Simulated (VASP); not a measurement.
## LuBrO: X-ray absorption with a core hole

What does the core hole do to the absorption edge in LuBrO? The cell has space group P4/nmm. The start is a cell from a database of measured crystal structures.

Program: VASP 6.6.1. Level of theory: LDA, 4f electrons in the core; plane waves and PAW (O, Lu_3, Br, O), in the first sound run; inputs show where later runs differ. Results are calculated unless marked as measured.

### Step 1. Set-up

The structure is tetragonal, space group P4/nmm (No. 129). Conventional cell: a = 3.765 Å, b = 3.765 Å, c = 8.354 Å, α = 90.00°, β = 90.00°, γ = 90.00°. Nearest to O lie 4 Lu at 2.18 Å. Nearest to Lu lie 4 O at 2.18 Å and 5 Br at 3.12 to 3.85 Å and 8 Lu at 3.47 to 3.76 Å. Br has 5 Lu at 3.12 to 3.85 Å nearest. Farther neighbours and most contacts between anions are not listed.

### Step 2. Supercell without a hole

The cell without a hole gives, with ICORELEVEL = 1, the Kohn-Sham core levels of the initial state. It is a supercell, which puts a hole 7.5 Å from its nearest image.

Input file INCAR:

```
SYSTEM = LuBrO
PREC = Accurate
ENCUT = 400
EDIFF = 1E-05
NELM = 100
ISMEAR = 0
SIGMA = 0.05
LREAL = Auto
ALGO = Fast
GGA = CA
NBANDS = 112
LWAVE = .FALSE.
LCHARG = .FALSE.
NCORE = 8
ICORELEVEL = 1
```

Input file POSCAR:

```
LuBrO
1.0
    7.5292000000      0.0000000000      0.0000000000
    0.0000000000      7.5292000000      0.0000000000
    0.0000000000      0.0000000000      8.3540000000
O Lu Br O
1 8 8 7
Direct
    0.0000000000      0.0000000000      0.5000000000
    0.0000000000      0.2500000000      0.3672400000
    0.0000000000      0.7500000000      0.3672400000
    0.5000000000      0.2500000000      0.3672400000
    0.5000000000      0.7500000000      0.3672400000
    0.2500000000      0.0000000000      0.6327600000
    0.2500000000      0.5000000000      0.6327600000
    0.7500000000      0.0000000000      0.6327600000
    0.7500000000      0.5000000000      0.6327600000
    0.2500000000      0.0000000000      0.1718000000
    0.2500000000      0.5000000000      0.1718000000
    0.7500000000      0.0000000000      0.1718000000
    0.7500000000      0.5000000000      0.1718000000
    0.0000000000      0.2500000000      0.8282000000
    0.0000000000      0.7500000000      0.8282000000
    0.5000000000      0.2500000000      0.8282000000
    0.5000000000      0.7500000000      0.8282000000
    0.0000000000      0.5000000000      0.5000000000
    0.5000000000      0.0000000000      0.5000000000
    0.5000000000      0.5000000000      0.5000000000
    0.2500000000      0.2500000000      0.5000000000
    0.2500000000      0.7500000000      0.5000000000
    0.7500000000      0.2500000000      0.5000000000
    0.7500000000      0.7500000000      0.5000000000
```

Input file KPOINTS:

```
Automatic mesh
0
Gamma
2 2 2
0 0 0
```

PAW data sets: O, Lu_3, Br and O (PBE family, release 64).

The run is started by

```bash
$ mpirun -np 8 vasp_std
```

What it wrote:

```text
[banner, memory and clock lines left out]
running    8 mpi-ranks, on    1 nodes
 distrk:  each k-point on    8 cores,    1 groups
 distr:  one band on    8 cores,    1 groups

 POSCAR found type information on POSCAR O LuBrO
 POSCAR found :  4 types and      24 ions
|                                                                             |
|           W    W    AA    RRRRR   N    N  II  N    N   GGGG   !!!           |
|           W    W   A  A   R    R  NN   N  II  NN   N  G    G  !!!           |
|           W    W  A    A  R    R  N N  N  II  N N  N  G       !!!           |
|           W WW W  AAAAAA  RRRRR   N  N N  II  N  N N  G  GGG   !            |
|           WW  WW  A    A  R   R   N   NN  II  N   NN  G    G                |
|           W    W  A    A  R    R  N    N  II  N    N   GGGG   !!!           |
|                                                                             |
|     For optimal performance we recommend to set                             |
|       NCORE = 2 up to number-of-cores-per-socket                            |
|     NCORE specifies how many cores store one orbital (NPAR=cpu/NCORE).      |
|     This setting can greatly improve the performance of VASP for DFT.       |
|     The default, NCORE=1 might be grossly inefficient on modern             |
|     multi-core architectures or massively parallel machines. Do your        |
|     Unfortunately you need to use the default for GW and RPA                |
|     calculations (for HF NCORE is supported but not extensively tested      |
|     yet).                                                                   |
|                                                                             |

|                                                                             |
|               ----> ADVICE to this user running VASP <----                  |
|                                                                             |
|     You enforced a specific xc type in the INCAR file but a different       |
|     [... a line on the potential file left out ...]
|     I HOPE YOU KNOW WHAT YOU ARE DOING!                                     |
|                                                                             |

 LDA part: xc-table for (Slater(with rela. corr.)+CA(PZ))
 , standard interpolation
 POSCAR, INCAR and KPOINTS ok, starting setup
 FFT: planning ... GRIDC
 FFT: planning ... GRID_SOFT
 FFT: planning ... GRID
 WAVECAR not read
 entering main loop
       N       E                     dE             d eps       ncg     rms          rms(c)
DAV:   1     0.326412433058E+04    0.32641E+04   -0.46072E+04  1936   0.143E+03
DAV:   2     0.732068813389E+03   -0.25321E+04   -0.24430E+04  2248   0.927E+02
DAV:   3     0.114557036822E+03   -0.61751E+03   -0.56717E+03  2592   0.496E+02
DAV:   4    -0.135724001962E+03   -0.25028E+03   -0.22934E+03  2640   0.273E+02
DAV:   5    -0.193619599651E+03   -0.57896E+02   -0.57246E+02  2600   0.216E+02    0.784E+01
RMM:   6    -0.170761044137E+03    0.22859E+02   -0.24994E+01  1522   0.893E+01    0.429E+01
RMM:   7    -0.188894638361E+03   -0.18134E+02   -0.25061E+02  2145   0.452E+01    0.294E+01
RMM:   8    -0.191222460837E+03   -0.23278E+01   -0.36614E+01  2207   0.127E+01    0.327E+01
RMM:   9    -0.191986501078E+03   -0.76404E+00   -0.11623E+01  2347   0.523E+00    0.347E+01
RMM:  10    -0.184105980753E+03    0.78805E+01   -0.48620E+00  2134   0.102E+01    0.561E+01
RMM:  11    -0.181002110533E+03    0.31039E+01   -0.14296E+01  2379   0.332E+01    0.494E+01
RMM:  12    -0.179458550956E+03    0.15436E+01   -0.79307E+00  2179   0.102E+01    0.565E+01
RMM:  13    -0.178690357099E+03    0.76819E+00   -0.11096E+01  2262   0.105E+01    0.568E+01
RMM:  14    -0.180967476239E+03   -0.22771E+01   -0.16756E+01  2399   0.125E+01    0.546E+01
RMM:  15    -0.184492432969E+03   -0.35250E+01   -0.10384E+01  2390   0.853E+00    0.467E+01
RMM:  16    -0.183872069945E+03    0.62036E+00   -0.15623E+00  2216   0.736E+00    0.302E+01
RMM:  17    -0.182400972263E+03    0.14711E+01   -0.45540E-01  1979   0.545E+00    0.223E+01
RMM:  18    -0.181496411428E+03    0.90456E+00   -0.38333E-01  2164   0.200E+00    0.225E+01
RMM:  19    -0.183595513883E+03   -0.20991E+01   -0.82213E-01  2229   0.345E+00    0.226E+01
RMM:  20    -0.180309337299E+03    0.32862E+01   -0.19541E+00  2426   0.699E+00    0.177E+01
RMM:  21    -0.177499117248E+03    0.28102E+01   -0.79547E+00  2615   0.117E+01    0.713E+00
RMM:  22    -0.177043096568E+03    0.45602E+00   -0.28204E+00  2403   0.603E+00    0.255E+00
RMM:  23    -0.177039865440E+03    0.32311E-02   -0.18544E-01  2221   0.114E+00    0.245E+00
RMM:  24    -0.177086295552E+03   -0.46430E-01   -0.25321E-02  1975   0.963E-01    0.253E+00
RMM:  25    -0.177085526707E+03    0.76885E-03   -0.16073E-02  2174   0.377E-01    0.217E+00
RMM:  26    -0.177016466651E+03    0.69060E-01   -0.43436E-01  2508   0.282E+00    0.298E-01
RMM:  27    -0.177021648402E+03   -0.51818E-02   -0.28786E-02  2060   0.782E-01    0.426E-01
RMM:  28    -0.177020346104E+03    0.13023E-02   -0.98387E-03  1994   0.400E-01    0.152E-01
RMM:  29    -0.177020624193E+03   -0.27809E-03   -0.40931E-03  2244   0.165E-01    0.150E-01
RMM:  30    -0.177020626836E+03   -0.26428E-05   -0.16511E-03  1927   0.150E-01    0.494E-02
RMM:  31    -0.177020691119E+03   -0.64284E-04   -0.19321E-04  1516   0.106E-01    0.427E-02
RMM:  32    -0.177020692420E+03   -0.13007E-05   -0.11968E-04  1582   0.104E-01    0.509E-02
RMM:  33    -0.177020690593E+03    0.18267E-05   -0.62480E-05  1488   0.564E-02
   1 F= -.17702069E+03 E0= -.17702069E+03  d E =-.137118E-14
```

The job ended after 1.8 min (8 MPI ranks of Intel Xeon Platinum 8259CL at 2.50GHz (Skylake/Cascade Lake), shared host; peak memory 1.2 GiB).

The logs omit lines about the potential files and the build; timing stands in the text.

Parts of OUTCAR (step 2):

```text
ion  position               nearest neighbor table
   1  0.000  0.000  0.500-   2 2.18   3 2.18   6 2.18   8 2.18
   2  0.000  0.250  0.367-   1 2.18  18 2.18  21 2.18  23 2.18  13 3.12  10 3.12  11 3.12  12 3.12
                             9 3.47   6 3.47   7 3.47   8 3.47   4 3.76   3 3.76   3 3.76   4 3.76
   3  0.000  0.750  0.367-   1 2.18  18 2.18  22 2.18  24 2.18  13 3.12  10 3.12  11 3.12  12 3.12
                             9 3.47   6 3.47   7 3.47   8 3.47   5 3.76   2 3.76   2 3.76   5 3.76
   4  0.500  0.250  0.367-  19 2.18  20 2.18  21 2.18  23 2.18  10 3.12  11 3.12  12 3.12  13 3.12
                             6 3.47   7 3.47   8 3.47   9 3.47   2 3.76   5 3.76   5 3.76   2 3.76
   5  0.500  0.750  0.367-  19 2.18  20 2.18  22 2.18  24 2.18  10 3.12  11 3.12  12 3.12  13 3.12
                             6 3.47   7 3.47   8 3.47   9 3.47   3 3.76   4 3.76   4 3.76   3 3.76
   6  0.250  0.000  0.633-   1 2.18  19 2.18  21 2.18  22 2.18  17 3.12  14 3.12  15 3.12  16 3.12
                             5 3.47   2 3.47   3 3.47   4 3.47   8 3.76   7 3.76   7 3.76   8 3.76
   7  0.250  0.500  0.633-  18 2.18  20 2.18  21 2.18  22 2.18  14 3.12  15 3.12  16 3.12  17 3.12
                             2 3.47   3 3.47   4 3.47   5 3.47   6 3.76   9 3.76   6 3.76   9 3.76
   8  0.750  0.000  0.633-   1 2.18  19 2.18  23 2.18  24 2.18  17 3.12  14 3.12  15 3.12  16 3.12
                             5 3.47   2 3.47   3 3.47   4 3.47   9 3.76   6 3.76   9 3.76   6 3.76
   9  0.750  0.500  0.633-  18 2.18  20 2.18  23 2.18  24 2.18  14 3.12  15 3.12  16 3.12  17 3.12
                             2 3.47   3 3.47   4 3.47   5 3.47   7 3.76   8 3.76   8 3.76   7 3.76
  10  0.250  0.000  0.172-   2 3.12   3 3.12   4 3.12   5 3.12
  11  0.250  0.500  0.172-   2 3.12   3 3.12   4 3.12   5 3.12
  12  0.750  0.000  0.172-   2 3.12   3 3.12   4 3.12   5 3.12
  13  0.750  0.500  0.172-   2 3.12   3 3.12   4 3.12   5 3.12
  14  0.000  0.250  0.828-   6 3.12   7 3.12   8 3.12   9 3.12
  15  0.000  0.750  0.828-   6 3.12   7 3.12   8 3.12   9 3.12
  16  0.500  0.250  0.828-   6 3.12   7 3.12   8 3.12   9 3.12
  17  0.500  0.750  0.828-   6 3.12   7 3.12   8 3.12   9 3.12
  18  0.000  0.500  0.500-   2 2.18   3 2.18   7 2.18   9 2.18
  19  0.500  0.000  0.500-   4 2.18   5 2.18   6 2.18   8 2.18
  20  0.500  0.500  0.500-   4 2.18   5 2.18   7 2.18   9 2.18
  21  0.250  0.250  0.500-   2 2.18   4 2.18   6 2.18   7 2.18
  22  0.250  0.750  0.500-   3 2.18   5 2.18   6 2.18   7 2.18
  23  0.750  0.250  0.500-   2 2.18   4 2.18   8 2.18   9 2.18
  24  0.750  0.750  0.500-   3 2.18   5 2.18   8 2.18   9 2.18

  LATTYP: Found a simple tetragonal cell.
 ALAT       =     7.5292000000
 C/A-ratio  =     1.1095468310

 Subroutine GETGRP returns: Found  8 space group operations
 (whereof  8 operations were pure point group operations)

The static configuration has the point symmetry D_2d.

 Found      6 irreducible k-points:

   k-points           NKPTS =      6   k-points in BZ     NKDIM =      6   number of bands    NBANDS=    112

   dimension x,y,z NGX =    50 NGY =   50 NGZ =   54
   dimension x,y,z NGXF=   100 NGYF=  100 NGZF=  108

   ENCUT  =  400.0 eV  29.40 Ry    5.42 a.u.  12.28 12.28 13.62*2*pi/ulx,y,z

   NELECT =     176.0000    total number of electrons

 k-points in reciprocal lattice and weights: Automatic mesh
   0.00000000  0.00000000  0.00000000       0.125
   0.50000000  0.00000000  0.00000000       0.250
   0.50000000  0.50000000  0.00000000       0.125
   0.00000000  0.00000000  0.50000000       0.125
   0.50000000  0.00000000  0.50000000       0.250
   0.50000000  0.50000000  0.50000000       0.125

 the core state eigenenergies are
   1-  1s   -503.0298
   2-  1s -63212.2185  2s -10752.0593  2p  -9455.9494  3s  -2430.3051  3p  -2041.5561
       3d  -1575.5806  4s   -477.1235  4p   -349.6086  4d   -183.4578  4f     -1.2794
       5s    -52.5957
   3-  1s -63212.2185  2s -10752.0593  2p  -9455.9494  3s  -2430.3051  3p  -2041.5561
       3d  -1575.5806  4s   -477.1235  4p   -349.6086  4d   -183.4578  4f     -1.2794
       5s    -52.5957
   4-  1s -63212.2185  2s -10752.0593  2p  -9455.9494  3s  -2430.3052  3p  -2041.5561
       3d  -1575.5806  4s   -477.1235  4p   -349.6086  4d   -183.4578  4f     -1.2794
       5s    -52.5957
   5-  1s -63212.2185  2s -10752.0593  2p  -9455.9494  3s  -2430.3052  3p  -2041.5561
       3d  -1575.5806  4s   -477.1235  4p   -349.6086  4d   -183.4578  4f     -1.2794
       5s    -52.5957
   6-  1s -63212.2185  2s -10752.0593  2p  -9455.9494  3s  -2430.3051  3p  -2041.5561
       3d  -1575.5806  4s   -477.1235  4p   -349.6086  4d   -183.4578  4f     -1.2794
       5s    -52.5957
   7-  1s -63212.2185  2s -10752.0593  2p  -9455.9494  3s  -2430.3052  3p  -2041.5561
       3d  -1575.5806  4s   -477.1235  4p   -349.6086  4d   -183.4578  4f     -1.2794
       5s    -52.5957
   8-  1s -63212.2185  2s -10752.0593  2p  -9455.9494  3s  -2430.3051  3p  -2041.5561
       3d  -1575.5806  4s   -477.1235  4p   -349.6086  4d   -183.4578  4f     -1.2794
       5s    -52.5957
   9-  1s -63212.2185  2s -10752.0593  2p  -9455.9494  3s  -2430.3052  3p  -2041.5561
       3d  -1575.5806  4s   -477.1235  4p   -349.6086  4d   -183.4578  4f     -1.2794
       5s    -52.5957
  10-  1s -13307.2602  2s  -1723.8430  2p  -1519.2275  3s   -229.1848  3p   -164.6048
       3d    -57.8704
  11-  1s -13307.2603  2s  -1723.8430  2p  -1519.2275  3s   -229.1848  3p   -164.6048
       3d    -57.8704
  12-  1s -13307.2602  2s  -1723.8430  2p  -1519.2275  3s   -229.1848  3p   -164.6048
       3d    -57.8704
  13-  1s -13307.2603  2s  -1723.8430  2p  -1519.2275  3s   -229.1848  3p   -164.6048
       3d    -57.8704
  14-  1s -13307.2602  2s  -1723.8430  2p  -1519.2275  3s   -229.1848  3p   -164.6048
       3d    -57.8704
  15-  1s -13307.2602  2s  -1723.8430  2p  -1519.2275  3s   -229.1848  3p   -164.6048
       3d    -57.8704
  16-  1s -13307.2603  2s  -1723.8430  2p  -1519.2275  3s   -229.1848  3p   -164.6048
       3d    -57.8704
  17-  1s -13307.2603  2s  -1723.8430  2p  -1519.2275  3s   -229.1848  3p   -164.6048
       3d    -57.8704
  18-  1s   -503.0285
  19-  1s   -503.0285
  20-  1s   -503.0290
  21-  1s   -503.0289
  22-  1s   -503.0289
  23-  1s   -503.0289
  24-  1s   -503.0289

 E-fermi :   1.2641

 k-point     1 :       0.0000    0.0000    0.0000
  band No.  band energies     occupation
    ...
     84       0.5356      2.00000
     85       0.5356      2.00000
     86       0.8863      2.00000
     87       0.8863      2.00000
     88       0.9969      2.00000
     89       4.9339      0.00000
     90       4.9737      0.00000
     91       5.6250      0.00000
     92       5.6252      0.00000
     93       6.2617      0.00000
    ...

 k-point     2 :       0.5000    0.0000    0.0000
  band No.  band energies     occupation
    ...
     84       0.2356      2.00000
     85       0.6680      2.00000
     86       0.6680      2.00000
     87       0.7811      2.00000
     88       0.7812      2.00000
     89       5.7630      0.00000
     90       5.7630      0.00000
     91       5.7630      0.00000
     92       5.7631      0.00000
     93       6.0368      0.00000
    ...

 k-point     3 :       0.5000    0.5000    0.0000
  band No.  band energies     occupation
    ...
     84       0.5084      2.00000
     85       0.5150      2.00000
     86       0.5150      2.00000
     87       0.5151      2.00000
     88       0.5152      2.00000
     89       5.9618      0.00000
     90       5.9618      0.00000
     91       5.9619      0.00000
     92       5.9619      0.00000
     93       6.0559      0.00000
    ...

  Total      -28.0413308    -28.0413308    -21.9077584      0.0000000      0.0000000      0.0000000
  in kB      -94.8674147    -94.8674147    -74.1167533      0.0000000      0.0000000      0.0000000
  external PRESSURE =     -87.9505276 kB  Pullay stress =       0.0000000 kB

  energy-cutoff  :      400.00
  volume of cell :      473.58
      direct lattice vectors                 reciprocal lattice vectors
     7.529200000  0.000000000  0.000000000     0.132816235  0.000000000  0.000000000
     0.000000000  7.529200000  0.000000000     0.000000000  0.132816235  0.000000000
     0.000000000  0.000000000  8.354000000     0.000000000  0.000000000  0.119703136

 POSITION                                       TOTAL-FORCE (eV/Angst)
 -----------------------------------------------------------------------------------
      0.00000      0.00000      4.17700         0.000000      0.000000     -0.000000
      0.00000      1.88230      3.06792         0.000000      0.000939      1.015915
      0.00000      5.64690      3.06792         0.000000     -0.000939      1.015915
      3.76460      1.88230      3.06792         0.000000      0.000253      1.016871
      3.76460      5.64690      3.06792         0.000000     -0.000253      1.016871
      1.88230      0.00000      5.28608         0.000939      0.000000     -1.015915
      1.88230      3.76460      5.28608         0.000253     -0.000000     -1.016871
      5.64690      0.00000      5.28608        -0.000939      0.000000     -1.015915
      5.64690      3.76460      5.28608        -0.000253     -0.000000     -1.016871
      1.88230      0.00000      1.43522         0.000310      0.000000      0.229034
      1.88230      3.76460      1.43522        -0.000289     -0.000000      0.229253
      5.64690      0.00000      1.43522        -0.000310      0.000000      0.229034
      5.64690      3.76460      1.43522         0.000289      0.000000      0.229253
      0.00000      1.88230      6.91878         0.000000      0.000310     -0.229034
      0.00000      5.64690      6.91878         0.000000     -0.000310     -0.229034
      3.76460      1.88230      6.91878         0.000000     -0.000289     -0.229253
      3.76460      5.64690      6.91878         0.000000      0.000289     -0.229253
      0.00000      3.76460      4.17700         0.000000      0.000000     -0.000350
      3.76460      0.00000      4.17700         0.000000     -0.000000      0.000350
      3.76460      3.76460      4.17700         0.000000     -0.000000     -0.000000
      1.88230      1.88230      4.17700         0.000318      0.000318     -0.000000
      1.88230      5.64690      4.17700         0.000318     -0.000318     -0.000000
      5.64690      1.88230      4.17700        -0.000318      0.000318     -0.000000
      5.64690      5.64690      4.17700        -0.000318     -0.000318     -0.000000
 -----------------------------------------------------------------------------------
    total drift:                                0.000000     -0.000000     -0.000000

  FREE ENERGIE OF THE ION-ELECTRON SYSTEM (eV)
  ---------------------------------------------------
  free  energy   TOTEN  =      -177.0206905933 eV

  energy  without entropy=     -177.0206905933  energy(sigma->0) =     -177.02069059

[... 3 further parts left out ...]
```

The data set Lu_3 holds the 4f electrons frozen in the core, so no f bands or f moments appear. These are scalar-relativistic Kohn-Sham levels of the ground state, with no core hole, so they are not binding energies. The PAW data sets were made with PBE, a small mismatch for LDA.

Numbers from this step:

```
free energy (TOTEN) : -177.0207 eV
Fermi energy        : 1.264 eV
pressure            : -8.795 GPa
```

The two shallowest core shells, for the first atom of each element alone. Core levels, by row:

```csv
atom,shell,level below the valence-band top (eV)
O1,1s,504
Lu2,5s,53.59
Lu2,4f,2.276
Br10,3p,165.6
Br10,3d,58.87
O18,1s,504
```

(Continued in part 2 of 3.)

[Lines on the potential files, build, host, timing and source positions are cut from VASP's logs without a mark.]

[Logs are printed without paths, hosts, clocks, repeated set-up lines and the standing remarks that a program may print on its own settings, such as how far it seeks lower states.]

[Hosts, paths, dates, database ids (printed as entryN), source tags and the programs' standing remarks are cut or masked in the printed files.]
